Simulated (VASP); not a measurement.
# Si (I4_1/amd) in VASP: a series of runs

Runs on Si. Level: r2SCAN. Tasks: single point.

Everything below comes from runs of VASP 6.6.1. Logs are shortened: lines on timing, memory, paths and dates and some standing lists are left out, and cuts for length are marked.

## 1. The cell of the first run

Symmetry: I4_1/amd, No. 141, tetragonal system. The conventional cell has a = 4.743 Å, b = 4.743 Å, c = 2.659 Å, α = 90.00°, β = 90.00°, γ = 90.00°. Within 3.3 Å of Si (site symmetry -4m2) lie 10 Si at 2.46 to 3.10 Å.

## 2. Single point, r2SCAN

Contents of POSCAR:

```
Si
1.0
   -2.3713720000      2.3713720000      1.3292650000
    2.3713720000     -2.3713720000      1.3292650000
    2.3713720000      2.3713720000     -1.3292650000
Si
2
Direct
    0.2500000000      0.7500000000      0.5000000000
    0.5000000000      0.5000000000      0.0000000000
```

Contents of INCAR.step1:

```
  PREC = Accurate
  ENCUT = 520
  ISMEAR = 1
  SIGMA = 0.1
  LREAL = False
  LASPH = True
  NELM = 60
  NBANDS = 11
  GGA = PE
  ALGO = Normal
  EDIFF = 1E-4
  LWAVE = True
  LCHARG = False
```

Contents of INCAR.step2:

```
  PREC = Accurate
  ENCUT = 520
  EDIFF = 1E-6
  ISMEAR = 1
  SIGMA = 0.1
  LREAL = False
  LASPH = True
  NELM = 60
  ALGO = Normal
  ISIF = 2
  LWAVE = False
  LCHARG = False
  METAGGA = R2SCAN
  LMIXTAU = True
  NBANDS = 11
  ISTART = 1
```

Contents of KPOINTS:

```
Automatic mesh
0
Gamma
  12 12 12
```

Potentials or basis: VASP PAW PBE potentials, release 64 (Si).

On the command line:

```
$ cat potpaw_PBE.64/Si/POTCAR > POTCAR
$ cp INCAR.step1 INCAR
$ mpirun -np 1 vasp_std > vasp.out
$ cp INCAR.step2 INCAR
$ mpirun -np 1 vasp_std > vasp.out
```

OUTCAR:

```text
PREC = Accurate
   ENCUT = 520
   EDIFF = 1E-6
   ISMEAR = 1
   LREAL = False
   LASPH = True
   NELM = 60
   ISIF = 2
   METAGGA = R2SCAN
   ISTART = 1

 ion  position               nearest neighbor table
   1  0.250  0.750  0.500-   2 2.46   2 2.46   2 2.46   2 2.46   2 3.10   2 3.10   2 3.10   2 3.10

   2  0.500  0.500  0.000-   1 2.46   1 2.46   1 2.46   1 2.46   1 3.10   1 3.10   1 3.10   1 3.10

  LATTYP: Found a body centered tetragonal cell.
 ALAT       =     4.7427440000
 C/A-ratio  =     0.5605468058

  Lattice vectors:

 A1 = (  -2.3713720000,   2.3713720000,   1.3292650000)
 A2 = (   2.3713720000,  -2.3713720000,   1.3292650000)
 A3 = (   2.3713720000,   2.3713720000,  -1.3292650000)

Analysis of symmetry for initial positions (statically):
=====================================================================
 Subroutine PRICEL returns:
 Original cell was already a primitive cell.

 Routine SETGRP: Setting up the symmetry group for a
 body centered tetragonal supercell.

 Subroutine GETGRP returns: Found 16 space group operations
 (whereof  8 operations were pure point group operations)
 out of a pool of 16 trial point group operations.

The static configuration has the point symmetry D_2d.
 The point group associated with its full space group is D_4h.

Analysis of symmetry for dynamics (positions and initial velocities):
=====================================================================
 Subroutine PRICEL returns:
 Original cell was already a primitive cell.

 Routine SETGRP: Setting up the symmetry group for a
 body centered tetragonal supercell.

 Subroutine GETGRP returns: Found 16 space group operations
 (whereof  8 operations were pure point group operations)
 out of a pool of 16 trial point group operations.

The dynamic configuration has the point symmetry D_2d.
 The point group associated with its full space group is D_4h.

 Subroutine INISYM returns: Found 16 space group operations
 (whereof  8 operations are pure point group operations),
 and found     1 'primitive' translations

----------------------------------------------------------------------------------------

                                     Primitive cell

  volume of cell :      29.9000

  direct lattice vectors                    reciprocal lattice vectors
    -2.371372000  2.371372000  1.329265000     0.000000000  0.210848403  0.376147721
     2.371372000 -2.371372000  1.329265000     0.210848403  0.000000000  0.376147721
[... 86 lines left out ...]
   LREAL  =      F    real-space projection
   EDIFFG = 0.1E-04   stopping-criterion for IOM
   NSW    =      0    number of steps for IOM
   IBRION =     -1    ionic relax: 0-MD 1-quasi-New 2-CG
   NFREE  =      0    steps in history (QN), initial steepest desc. (CG)
   ISIF   =      2    stress and relaxation
   ISYM   =      2    0-nonsym 1-usesym 2-fastsym
   POTIM  = 0.5000    time-step for ionic-motion
   TEBEG  =    0.0;   TEEND  =   0.0 temperature during run
   PSTRESS=    0.0 pullay stress
   NELECT =       8.0000    total number of electrons
   NUPDOWN=      -1.0000    fix difference up-down
   EMIN   =  10.00;   EMAX   =-10.00  energy-range for DOS
   EFERMI =   0.00;   METHOD = LEGACY
   ISMEAR =     1;   SIGMA  =   0.10  broadening in eV -4-tet -1-fermi 0-gaus
   EFERMI_NEDOS =   21; number of points for ismear=-14 and -15
   IALGO  =     38    algorithm
   IMIX   =      4    mixing-type and parameters
     AMIX     =   0.40;   BMIX     =  1.00
     AMIX_MAG =   1.60;   BMIX_MAG =  1.00
  volume/ion in A,a.u.               =      14.95       100.89
  Fermi-wavevector in a.u.,A,eV,Ry     =   1.054908  1.993487 15.140978  1.112831
  Thomas-Fermi vector in A             =   2.190086
   LORBIT       =      0    0 simple, 1 ext, 2 COOP (PROOUT), +10 PAW based schemes
   METAGGA = R2SCAN    functional components
   LHFCALC =     F    Hartree Fock is set to
   AEXX    =    0.0000 exact exchange contribution
   IVDW    =     0    specifies the selected vdW correction
   LEPSILON=     F    determine dielectric tensor
   LRPA    =     F    only Hartree local field effects (RPA)
 non-spin polarized calculation
 Methfessel and Paxton  Order N= 1 SIGMA  =   0.10
  energy-cutoff  :      520.00
  volume of cell :       29.90
 maximum number of plane-waves:       818
   NGX = 13   NGY = 13   NGZ = 13

 number of electron       8.0000000 magnetization

 Free energy of the ion-electron system (eV)
  ---------------------------------------------------
  ext. energy  EPLUGINS =         0.00000000
  ---------------------------------------------------
  free energy    TOTEN  =       -16.67341514 eV

  energy without entropy =      -16.67317471  energy(sigma->0) =      -16.67333500

 E-fermi :   9.4990     XC(G=0): -11.5769

 val. band max:        9.4951930826   @ k =  -0.1667   0.0833   0.0000
 cond. band min:       9.5173812906   @ k =  -0.0833   0.0833   0.0833
 fundamental gap:      0.0221882080
 Fermi energy:         9.4990469233

 k-point     1 :       0.0000    0.0000    0.0000
  band No.  band energies     occupation
      1      -5.2614      2.00000
      2       6.7347      2.00000
      3       6.7347      2.00000
      4       7.7285      2.00000
      5      11.2690     -0.00000
      6      17.3212      0.00000
      7      19.1044      0.00000
      8      19.1044      0.00000
      9      19.1697      0.00000
     10      20.2278      0.00000
     11      20.9077      0.00000
[... 309 lines left out ...]
 k-point    24 :      -0.4167    0.1667   -0.0000
  band No.  band energies     occupation
      1      -2.5729      2.00000
      2       2.8137      2.00000
      3       6.9961      2.00000
      4       8.8516      2.00000
      5      11.3641     -0.00000
      6      13.4855      0.00000
      7      13.9849      0.00000
      8      16.6264      0.00000
      9      18.3199      0.00000
     10      19.6845      0.00000
     11      20.9956      0.00000

 [... further k-points ...]
[... 5 lines left out ...]
  --------------------------------------------------------------------------------------
  -------------------------------------------------------------------------------------
  Total        0.6635435      0.6635435      0.0607230      0.0000000     -0.0000000      0.0000000
  in kB       35.5556860     35.5556860      3.2538126      0.0000000     -0.0000000      0.0000000
  external PRESSURE =      24.7883949 kB  Pullay stress =       0.0000000 kB

 VOLUME and BASIS-vectors are now :
 -----------------------------------------------------------------------------
  energy-cutoff  :      520.00
  volume of cell :       29.90
      direct lattice vectors                 reciprocal lattice vectors
    -2.371372000  2.371372000  1.329265000     0.000000000  0.210848403  0.376147721
     2.371372000 -2.371372000  1.329265000     0.210848403  0.000000000  0.376147721
     2.371372000  2.371372000 -1.329265000     0.210848403  0.210848403  0.000000000

 POSITION                                       TOTAL-FORCE (eV/Angst)
 -----------------------------------------------------------------------------------
      2.37137      0.00000      0.66463        -0.000000     -0.000000     -0.000000
      0.00000      0.00000      1.32926         0.000000      0.000000      0.000000
 -----------------------------------------------------------------------------------
    total drift:                                0.000000      0.000000      0.000000

  FREE ENERGIE OF THE ION-ELECTRON SYSTEM (eV)
  ---------------------------------------------------
  free  energy   TOTEN  =       -16.6734151389 eV

  energy  without entropy=      -16.6731747081  energy(sigma->0) =      -16.67333500
```

OSZICAR.step1:

```text
N       E                     dE             d eps       ncg     rms          rms(c)
DAV:   1     0.472701964842E+01    0.47270E+01   -0.34131E+03  3586   0.610E+02
DAV:   2    -0.987931863379E+01   -0.14606E+02   -0.14077E+02  4692   0.814E+01
DAV:   3    -0.102688783570E+02   -0.38956E+00   -0.38751E+00  4732   0.110E+01
DAV:   4    -0.102703857442E+02   -0.15074E-02   -0.15072E-02  4314   0.862E-01
DAV:   5    -0.102703927225E+02   -0.69784E-05   -0.69773E-05  4557   0.527E-02    0.424E+00
DAV:   6    -0.102603943446E+02    0.99984E-02   -0.40148E-03  4183   0.324E-01    0.246E+00
DAV:   7    -0.102539535098E+02    0.64408E-02   -0.93520E-03  3990   0.527E-01    0.217E-01
DAV:   8    -0.102539565031E+02   -0.29933E-05   -0.64753E-04  4236   0.147E-01
   1 F= -.10253957E+02 E0= -.10253923E+02  d E =-.101072E-03
```

Wall time 81 s (1 thread of Intel Xeon 6975P-C (Granite Rapids), shared host); peak memory 0.18 GiB.

What came out:

* Free energy: -16.6734 eV
* Pressure: 2.5 GPa
* Band gap on the k mesh: zero (band 4 reaches 11.93 eV, above the bottom of band 5 at 4.61 eV)

Caveat: the PAW data sets were made with another functional, which shifts forces and pressure a little.

## 3. Single point, r2SCAN

This run uses another cell than the first one, of 15.35 Å³/atom, 1.027 times its volume.

Contents of POSCAR:

```
Si
1.0
   -2.3922662220      2.3922662220      1.3409771894
    2.3922662220     -2.3922662220      1.3409771894
    2.3922662220      2.3922662220     -1.3409771894
Si
2
Direct
    0.2500000000      0.7500000000      0.5000000000
    0.5000000000      0.5000000000      0.0000000000
```

Contents of INCAR.step1:

```
PREC = Accurate
ENCUT = 520
ISMEAR = 1
SIGMA = 0.1
LREAL = F
LASPH = T
NELM = 80
NBANDS = 11
GGA = PE
ALGO = Normal
EDIFF = 1E-4
LWAVE = T
LCHARG = F
```

Contents of INCAR.step2:

```
PREC = Accurate
ENCUT = 520
EDIFF = 1E-6
ISMEAR = 1
SIGMA = 0.1
LREAL = F
LASPH = T
NELM = 80
ALGO = Normal
ISIF = 2
LWAVE = F
LCHARG = F
METAGGA = R2SCAN
LMIXTAU = T
NBANDS = 11
ISTART = 1
```

KPOINTS is that of step 2.

Potentials or basis: VASP PAW PBE potentials, release 64 (Si).

On the command line:

```
$ cat potpaw_PBE.64/Si/POTCAR > POTCAR
$ cp INCAR.step1 INCAR
$ mpirun -np 1 vasp_std > vasp.out
$ cp INCAR.step2 INCAR
$ mpirun -np 1 vasp_std > vasp.out
```

Wall time 77 s (1 thread of Intel Xeon 6975P-C (Granite Rapids), shared host); peak memory 0.18 GiB.

Results (log left out):

| Item | Value |
| --- | --- |
| Free energy | -16.6782 eV |
| Pressure | -0.5 GPa |
| Band gap on the k mesh | zero (band 4 reaches 11.50 eV, above the bottom of band 5 at 4.42 eV) |

Stress tensor (GPa, compression positive):
```
 0.57  0.00  0.00
 0.00  0.57  0.00
 0.00  0.00 -2.68
```

Levels at points of the mesh, in eV from the Fermi level:
```tsv
k point	band 2	band 3	band 4	band 5	band 6	band 7
(0.00, 0.00, 0.00)	-2.69	-2.69	-1.86	1.90	7.73	9.38
(0.50, 0.00, 0.00)	-7.21	-2.33	-2.01	-1.62	1.24	4.74
(0.50, 0.50, 0.00)	-11.22	0.29	0.29	2.93	2.93	8.47
(0.50, 0.50, 0.50)	-8.69	-7.13	-7.13	5.72	5.72	13.80
```

Caveat: the PAW data sets were made with another functional, which shifts forces and pressure a little.

## 4. Single point, r2SCAN

This run uses another cell than the first one, of 15.75 Å³/atom, 1.053 times its volume.

Contents of POSCAR:

```
Si
1.0
   -2.4128017004      2.4128017004      1.3524882862
    2.4128017004     -2.4128017004      1.3524882862
    2.4128017004      2.4128017004     -1.3524882862
Si
2
Direct
    0.2500000000      0.7500000000      0.5000000000
    0.5000000000      0.5000000000      0.0000000000
```

Contents of INCAR.step1:

```
ALGO = Normal
EDIFF = 1E-4
ENCUT = 520
GGA = PE
ISMEAR = 1
LASPH = T
LCHARG = F
LREAL = F
LWAVE = T
NBANDS = 11
NELM = 60
PREC = Accurate
SIGMA = 0.1
```

Contents of INCAR.step2:

```
ALGO = Normal
EDIFF = 1E-7
ENCUT = 520
ISIF = 2
ISMEAR = 1
ISTART = 1
LASPH = T
LCHARG = F
LMIXTAU = T
LREAL = F
LWAVE = F
METAGGA = R2SCAN
NBANDS = 11
NELM = 60
PREC = Accurate
SIGMA = 0.1
```

Contents of KPOINTS:

```
k-points
0
Gamma
  12 12 12
```

On the command line:

```
$ cat potpaw_PBE.64/Si/POTCAR > POTCAR
$ cp INCAR.step1 INCAR
$ mpirun -np 1 vasp_std > vasp.out
$ cp INCAR.step2 INCAR
$ mpirun -np 1 vasp_std > vasp.out
```

Run time: 1.9 min. Hardware: 1 thread of Intel Xeon 6975P-C (Granite Rapids), shared host; peak memory 0.18 GiB.

Results (log left out):

- Free energy: -16.6689 eV
- Pressure: -3.2 GPa
- Band gap on the k mesh: zero (band 4 reaches 11.09 eV, above the bottom of band 5 at 4.23 eV)

Stress tensor (GPa, compression positive):
```
-2.23  0.00  0.00
 0.00 -2.23  0.00
 0.00  0.00 -5.03
```

Levels at points of the mesh, in eV from the Fermi level:
```csv
k point,band 1,band 2,band 3,band 4,band 5,band 6,band 7,band 8,band 9
"(0.00, 0.00, 0.00)",-14.27,-2.63,-2.63,-1.96,2.02,7.63,9.16,9.16,9.17
"(0.50, 0.00, 0.00)",-8.05,-7.06,-2.28,-1.96,-1.67,1.34,4.62,5.70,9.48
"(0.50, 0.50, 0.00)",-11.04,-11.04,0.30,0.30,2.87,2.87,8.28,8.28,9.66
"(0.50, 0.50, 0.50)",-8.61,-8.61,-6.95,-6.95,5.64,5.64,13.43,13.43,14.43
```

Caveat: the PAW data sets were made with another functional, which shifts forces and pressure a little.

## 5. Single point, r2SCAN

This run uses another cell than the first one, of 16.15 Å³/atom, 1.080 times its volume.

Contents of POSCAR:

```
Si
1.0
   -2.4329934484      2.4329934484      1.3638067061
    2.4329934484     -2.4329934484      1.3638067061
    2.4329934484      2.4329934484     -1.3638067061
Si
2
Direct
    0.2500000000      0.7500000000      0.5000000000
    0.5000000000      0.5000000000      0.0000000000
```

Contents of INCAR.step1:

```
PREC     = Accurate       # precision mode
ENCUT    = 520            # plane-wave cutoff, eV
ISMEAR   = 1              # smearing method
SIGMA    = 0.1            # smearing width, eV
LREAL    = F              # projectors in reciprocal space
LASPH    = T              # aspherical terms in the spheres
NELM     = 80             # most SCF steps
NBANDS   = 11             # bands
GGA      = PE             # functional
ALGO     = Normal         # electronic algorithm
EDIFF    = 1E-4           # SCF threshold, eV
LWAVE    = T              # write WAVECAR
LCHARG   = F              # write CHGCAR
```

Contents of INCAR.step2:

```
PREC     = Accurate       # precision mode
ENCUT    = 520            # plane-wave cutoff, eV
EDIFF    = 1E-6           # SCF threshold, eV
ISMEAR   = 1              # smearing method
SIGMA    = 0.1            # smearing width, eV
LREAL    = F              # projectors in reciprocal space
LASPH    = T              # aspherical terms in the spheres
NELM     = 80             # most SCF steps
ALGO     = Normal         # electronic algorithm
ISIF     = 2              # what is computed and relaxed
LWAVE    = F              # write WAVECAR
LCHARG   = F              # write CHGCAR
METAGGA  = R2SCAN         # meta-GGA
LMIXTAU  = T            
NBANDS   = 11             # bands
ISTART   = 1
```

Contents of KPOINTS:

```
Automatic mesh
0
Gamma
  12 12 12
```

On the command line:

```
$ cat potpaw_PBE.64/Si/POTCAR > POTCAR
$ cp INCAR.step1 INCAR
$ mpirun -np 1 vasp_std > vasp.out
$ cp INCAR.step2 INCAR
$ mpirun -np 1 vasp_std > vasp.out
```

Run time: 83 s. Hardware: 1 thread of Intel Xeon 6975P-C (Granite Rapids), shared host; peak memory 0.17 GiB.

The run converged. Its results:

```yaml
Free_energy: -16.6472 eV
Pressure: -5.5 GPa
Band_gap_on_the_k_mesh: zero (band 4 reaches 10.69 eV, above the bottom of band 5 at 4.05 eV)
```

Stress tensor (GPa, compression positive):
```
-4.85  0.00  0.00
 0.00 -4.85  0.00
 0.00  0.00 -6.82
```

Levels at points of the mesh, in eV from the Fermi level:
```csv
k point,band 1,band 2,band 3,band 4,band 5,band 6,band 7,band 8
"(0.00, 0.00, 0.00)",-14.05,-2.58,-2.58,-2.07,2.12,7.52,8.92,8.94
"(0.50, 0.00, 0.00)",-7.98,-6.93,-2.23,-1.92,-1.73,1.42,4.49,5.62
"(0.50, 0.50, 0.00)",-10.88,-10.88,0.31,0.31,2.81,2.81,8.10,8.10
"(0.50, 0.50, 0.50)",-8.53,-8.53,-6.78,-6.78,5.56,5.56,13.06,13.06
```

Caveat: the PAW data sets were made with another functional, which shifts forces and pressure a little.

## 6. Overview

| cell | gap on the mesh (eV) | pressure (GPa) |
| --- | --- | --- |
| a = 3.607 Å, angles 97.8, 97.8, 136.8°, 2 atoms | none | 2.5 |
| a = 3.639 Å, angles 97.8, 97.8, 136.8°, 2 atoms | none | -0.5 |
| a = 3.670 Å, angles 97.8, 97.8, 136.8°, 2 atoms | none | -3.2 |
| a = 3.701 Å, angles 97.8, 97.8, 136.8°, 2 atoms | none | -5.5 |

Alike in all rows: task single point; level r2SCAN; potentials or basis VASP PAW PBE potentials, release 64 (Si); no spin polarisation; k mesh 12 × 12 × 12; cutoff (eV) 520; smearing methfessel-paxton 0.1 eV.

Caveats: the PAW data sets were made with another functional, which shifts forces and pressure a little.

Total energies depend on the potentials used, so only differences within one code and one set of settings carry meaning.
